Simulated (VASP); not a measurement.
# CaIr2 (Fd-3m) in VASP: a series of runs, part 2 of 2

VASP 6.6.1.

**4. Single point, PBEsol**

INCAR reads:

```
SYSTEM = CaIr2
ALGO     = Normal         ! electronic algorithm
EDIFF    = 1E-7           ! SCF threshold, eV
ENCUT    = 520            ! plane-wave cutoff, eV
GGA      = PS             ! functional
ISIF     = 2              ! what is computed and relaxed
ISMEAR   = 1              ! smearing method
LASPH    = .True.         ! aspherical terms in the spheres
LCHARG   = .True.         ! write CHGCAR
LELF     = .True.         ! ELF
LREAL    = .False.        ! projectors in reciprocal space
LVHAR    = .True.       
LWAVE    = .False.        ! write WAVECAR
NBANDS   = 37             ! bands
NELM     = 60             ! most SCF steps
PREC     = Accurate       ! precision mode
SIGMA    = 0.1            ! smearing width, eV
```

KPOINTS reads:

```
k-points
0
Gamma
  6 6 6
  0 0 0
```

POSCAR reads:

```
CaIr2
1.0
    0.0000000000      3.7711580000      3.7711580000
    3.7711580000      0.0000000000      3.7711580000
    3.7711580000      3.7711580000      0.0000000000
Ca Ir
2 4
Direct
    0.2500000000      0.2500000000      0.2500000000
    0.0000000000      0.0000000000      0.0000000000
    0.6250000000      0.6250000000      0.6250000000
    0.1250000000      0.6250000000      0.6250000000
    0.6250000000      0.1250000000      0.6250000000
    0.6250000000      0.6250000000      0.1250000000
```

Potentials or basis: VASP PAW PBE potentials, release 64 (Ca_sv, Ir).

Launch:

```bash
$ cat potpaw_PBE.64/Ca_sv/POTCAR potpaw_PBE.64/Ir/POTCAR > POTCAR
$ mpirun -np 1 vasp_std > vasp.out
```

OUTCAR:

```text
SYSTEM = CaIr2
   EDIFF = 1E-7
   ENCUT = 520
   GGA = PS
   ISIF = 2
   ISMEAR = 1
   LASPH = .True.
   LREAL = .False.
   NELM = 60
   PREC = Accurate

 ion  position               nearest neighbor table
   1  0.250  0.250  0.250-   4 3.13   5 3.13   6 3.13   3 3.13   4 3.13   5 3.13   3 3.13   4 3.13
                             6 3.13   3 3.13   5 3.13   6 3.13
   2  0.000  0.000  0.000-   3 3.13   5 3.13   6 3.13   3 3.13   4 3.13   6 3.13   3 3.13   4 3.13
                             5 3.13   4 3.13   5 3.13   6 3.13
   3  0.625  0.625  0.625-   4 2.67   5 2.67   6 2.67   6 2.67   5 2.67   4 2.67   2 3.13   1 3.13
                             2 3.13   1 3.13   2 3.13   1 3.13
   4  0.125  0.625  0.625-   3 2.67   6 2.67   5 2.67   3 2.67   5 2.67   6 2.67   1 3.13   2 3.13
                             1 3.13   2 3.13   1 3.13   2 3.13
   5  0.625  0.125  0.625-   3 2.67   6 2.67   3 2.67   4 2.67   6 2.67   4 2.67   1 3.13   1 3.13
                             2 3.13   1 3.13   2 3.13   2 3.13
   6  0.625  0.625  0.125-   3 2.67   3 2.67   4 2.67   5 2.67   5 2.67   4 2.67   1 3.13   2 3.13
                             2 3.13   1 3.13   2 3.13   1 3.13

  LATTYP: Found a face centered cubic cell.
 ALAT       =     7.5423160000

  Lattice vectors:

 A1 = (   0.0000000000,   3.7711580000,   3.7711580000)
 A2 = (   3.7711580000,   0.0000000000,   3.7711580000)
 A3 = (   3.7711580000,   3.7711580000,   0.0000000000)

Analysis of symmetry for initial positions (statically):
=====================================================================
 Subroutine PRICEL returns:
 Original cell was already a primitive cell.

 Routine SETGRP: Setting up the symmetry group for a
 face centered cubic supercell.

 Subroutine GETGRP returns: Found 48 space group operations
 (whereof 24 operations were pure point group operations)
 out of a pool of 48 trial point group operations.

The static configuration has the point symmetry T_d .
 The point group associated with its full space group is O_h .

Analysis of symmetry for dynamics (positions and initial velocities):
=====================================================================
 Subroutine PRICEL returns:
 Original cell was already a primitive cell.

 Routine SETGRP: Setting up the symmetry group for a
 face centered cubic supercell.

 Subroutine GETGRP returns: Found 48 space group operations
 (whereof 24 operations were pure point group operations)
 out of a pool of 48 trial point group operations.

The dynamic configuration has the point symmetry T_d .
 The point group associated with its full space group is O_h .

 Subroutine INISYM returns: Found 48 space group operations
 (whereof 24 operations are pure point group operations),
 and found     1 'primitive' translations

----------------------------------------------------------------------------------------

                                     Primitive cell

  volume of cell :     107.2640

  direct lattice vectors                    reciprocal lattice vectors
     0.000000000  3.771158000  3.771158000    -0.132585270  0.132585270  0.132585270
     3.771158000  0.000000000  3.771158000     0.132585270 -0.132585270  0.132585270
[... 48 lines left out ...]
 Following reciprocal coordinates:
            Coordinates               Weight
  0.000000  0.000000  0.000000      1.000000
  0.166667  0.000000  0.000000      8.000000
  0.333333  0.000000  0.000000      8.000000
  0.500000  0.000000  0.000000      4.000000
  0.166667  0.166667  0.000000      6.000000
  0.333333  0.166667  0.000000     24.000000
[... 8 lines left out ...]
 -0.333333  0.333333  0.166667     24.000000
 -0.333333  0.500000  0.166667     12.000000
   k-points           NKPTS =     16   k-points in BZ     NKDIM =     16   number of bands    NBANDS=     37
   number of dos      NEDOS =    301   number of ions     NIONS =      6
   total plane-waves  NPLWV =  64000
   dimension x,y,z NGX =    40 NGY =   40 NGZ =   40
   dimension x,y,z NGXF=    80 NGYF=   80 NGZF=   80
   ions per type =               2   4
   NGX,Y,Z   is equivalent  to a cutoff of  12.47, 12.47, 12.47 a.u.
   NGXF,Y,Z  is equivalent  to a cutoff of  24.94, 24.94, 24.94 a.u.
 SYSTEM =  CaIr2
   PREC   = accura    normal or accurate (medium, high low for compatibility)
   ISTART =      0    job   : 0-new  1-cont  2-samecut
   ICHARG =      2    charge: 1-file 2-atom 10-const
   ISPIN  =      1    spin polarized calculation?
   LNONCOLLINEAR =      F non collinear calculations
   LSORBIT =      F    spin-orbit coupling
   LASPH  =      T    aspherical Exc in radial PAW
   ENCUT  =  520.0 eV  38.22 Ry    6.18 a.u.   9.92  9.92  9.92*2*pi/ulx,y,z
   NELM   =     60;   NELMIN=  2; NELMDL= -5     # of ELM steps
   EDIFF  = 0.1E-06   stopping-criterion for ELM
   LREAL  =      F    real-space projection
   EDIFFG = 0.1E-05   stopping-criterion for IOM
   NSW    =      0    number of steps for IOM
   IBRION =     -1    ionic relax: 0-MD 1-quasi-New 2-CG
   NFREE  =      0    steps in history (QN), initial steepest desc. (CG)
   ISIF   =      2    stress and relaxation
   ISYM   =      2    0-nonsym 1-usesym 2-fastsym
   POTIM  = 0.5000    time-step for ionic-motion
   TEBEG  =    0.0;   TEEND  =   0.0 temperature during run
   PSTRESS=    0.0 pullay stress
   NELECT =      56.0000    total number of electrons
   NUPDOWN=      -1.0000    fix difference up-down
   EMIN   =  10.00;   EMAX   =-10.00  energy-range for DOS
   EFERMI =   0.00;   METHOD = LEGACY
   ISMEAR =     1;   SIGMA  =   0.10  broadening in eV -4-tet -1-fermi 0-gaus
   EFERMI_NEDOS =   21; number of points for ismear=-14 and -15
   IALGO  =     38    algorithm
   IMIX   =      4    mixing-type and parameters
     AMIX     =   0.40;   BMIX     =  1.00
     AMIX_MAG =   1.60;   BMIX_MAG =  1.00
  volume/ion in A,a.u.               =      17.88       120.64
  Fermi-wavevector in a.u.,A,eV,Ry     =   1.318215  2.491064 23.642704  1.737690
  Thomas-Fermi vector in A             =   2.448200
   LORBIT       =      0    0 simple, 1 ext, 2 COOP (PROOUT), +10 PAW based schemes
   GGA     = PS    functional components
   LHFCALC =     F    Hartree Fock is set to
   AEXX    =    0.0000 exact exchange contribution
   IVDW    =     0    specifies the selected vdW correction
   LEPSILON=     F    determine dielectric tensor
   LRPA    =     F    only Hartree local field effects (RPA)
 non-spin polarized calculation
 Methfessel and Paxton  Order N= 1 SIGMA  =   0.10
  energy-cutoff  :      520.00
  volume of cell :      107.26
 maximum number of plane-waves:      2902
   NGX = 19   NGY = 19   NGZ = 19

 number of electron      56.0000003 magnetization

 Free energy of the ion-electron system (eV)
  ---------------------------------------------------
  ext. energy  EPLUGINS =         0.00000000
  ---------------------------------------------------
  free energy    TOTEN  =       -46.03679143 eV

  energy without entropy =      -46.03520685  energy(sigma->0) =      -46.03626324

 E-fermi :   6.2938     XC(G=0): -12.0642

 val. band max:        6.2933131070   @ k =   0.5000   0.0000   0.0000
 cond. band min:       6.3507205974   @ k =   0.5000   0.3333   0.1667
 fundamental gap:      0.0574074904
 Fermi energy:         6.2937536160

 k-point     1 :       0.0000    0.0000    0.0000
  band No.  band energies     occupation
      1     -33.1962      2.00000
      2     -33.0999      2.00000
      3     -14.4609      2.00000
      4     -14.4609      2.00000
      5     -14.4609      2.00000
      6     -14.2218      2.00000
[... 629 lines left out ...]
     36      10.3086      0.00000
     37      11.4199      0.00000

------------------------ aborting loop because EDIFF is reached ----------------------------------------

  FORCE on cell =-STRESS in cart. coord.  units (eV):
  Direction    XX          YY          ZZ          XY          YZ          ZX
  --------------------------------------------------------------------------------------
  -------------------------------------------------------------------------------------
  Total       -2.4716624     -2.4716624     -2.4716624      0.0000000     -0.0000000      0.0000000
  in kB      -36.9186282    -36.9186282    -36.9186282      0.0000000     -0.0000000      0.0000000
  external PRESSURE =     -36.9186282 kB  Pullay stress =       0.0000000 kB

 VOLUME and BASIS-vectors are now :
 -----------------------------------------------------------------------------
  energy-cutoff  :      520.00
  volume of cell :      107.26
      direct lattice vectors                 reciprocal lattice vectors
     0.000000000  3.771158000  3.771158000    -0.132585270  0.132585270  0.132585270
     3.771158000  0.000000000  3.771158000     0.132585270 -0.132585270  0.132585270
     3.771158000  3.771158000  0.000000000     0.132585270  0.132585270 -0.132585270

 POSITION                                       TOTAL-FORCE (eV/Angst)
 -----------------------------------------------------------------------------------
      1.88558      1.88558      1.88558         0.000000      0.000000      0.000000
      0.00000      0.00000      0.00000        -0.000000     -0.000000     -0.000000
      4.71395      4.71395      4.71395        -0.000000     -0.000000     -0.000000
      4.71395      2.82837      2.82837        -0.000000     -0.000000     -0.000000
      2.82837      4.71395      2.82837        -0.000000     -0.000000     -0.000000
      2.82837      2.82837      4.71395        -0.000000     -0.000000     -0.000000
 -----------------------------------------------------------------------------------
    total drift:                                0.000000      0.000000      0.000000

  FREE ENERGIE OF THE ION-ELECTRON SYSTEM (eV)
  ---------------------------------------------------
  free  energy   TOTEN  =       -46.0367914284 eV

  energy  without entropy=      -46.0352068540  energy(sigma->0) =      -46.03626324
```

It took 77 s on 1 thread of Intel Xeon Platinum 8559C (Emerald Rapids), shared host; peak memory 0.25 GiB.

What came out:

| Item | Value |
| --- | --- |
| Free energy | -46.0368 eV |
| Pressure | -3.7 GPa |
| Band gap on the k mesh | none (metal or under the smearing width) |

Levels at points of the mesh, in eV from the Fermi level:
```csv
k point,band 26,band 27,band 28,band 29,band 30,band 31
"(0.00, 0.00, 0.00)",-0.16,1.03,1.03,1.03,1.16,1.16
"(0.50, 0.00, 0.00)",-0.42,-0.35,0.00,0.00,1.84,2.46
"(0.50, 0.50, 0.00)",-1.80,-0.33,-0.33,-0.17,-0.17,1.73
```

Caveat: the PAW data sets were made with another functional, which shifts forces and pressure a little. Spin-orbit coupling is left out, which matters for the levels of Ir.

**5. Single point, PBEsol**

INCAR reads:

```
PREC = Accurate
ENCUT = 520
EDIFF = 1E-6
ISMEAR = 1
SIGMA = 0.05
LREAL = F
LASPH = T
NELM = 100
ALGO = Normal
ISIF = 2
LWAVE = F
LCHARG = F
GGA = PS
NBANDS = 37
```

KPOINTS reads:

```
regular mesh
0
Gamma
  6 6 6
```

POSCAR is that of step 4.

Launch:

```bash
$ cat potpaw_PBE.64/Ca_sv/POTCAR potpaw_PBE.64/Ir/POTCAR > POTCAR
$ mpirun -np 1 vasp_std > vasp.out
```

Run time: 60 s. Hardware: 1 thread of Intel Xeon Platinum 8559C (Emerald Rapids), shared host; peak memory 0.26 GiB.

It converged, with:

* Free energy: -46.0366 eV
* Pressure: -3.7 GPa
* Band gap on the k mesh: none (metal or under the smearing width)

Levels at points of the mesh, in eV from the Fermi level:
```csv
k point,band 26,band 27,band 28,band 29,band 30,band 31
"(0.00, 0.00, 0.00)",-0.16,1.02,1.02,1.02,1.15,1.15
"(0.50, 0.00, 0.00)",-0.42,-0.35,0.00,0.00,1.83,2.45
"(0.50, 0.50, 0.00)",-1.81,-0.33,-0.33,-0.17,-0.17,1.72
```

Caveat: the PAW data sets were made with another functional, which shifts forces and pressure a little. Spin-orbit coupling is left out, which matters for the levels of Ir.

**6. Overview**

| smearing | gap on the mesh (eV) | pressure (GPa) |
| --- | --- | --- |
| methfessel-paxton 0.3 eV | none | -3.7 |
| methfessel-paxton 0.2 eV | none | -3.7 |
| methfessel-paxton 0.1 eV | none | -3.7 |
| methfessel-paxton 0.05 eV | none | -3.7 |

Alike in all rows: task single point; level PBEsol; potentials or basis VASP PAW PBE potentials, release 64 (Ca_sv, Ir); no spin polarisation; cell as given; k mesh 6 × 6 × 6; cutoff (eV) 520.

Every run on the cell as given and a fine mesh finds a metal.

Caveats: the PAW data sets were made with another functional, which shifts forces and pressure a little.

Absolute energies hang on the potentials; compare differences alone.
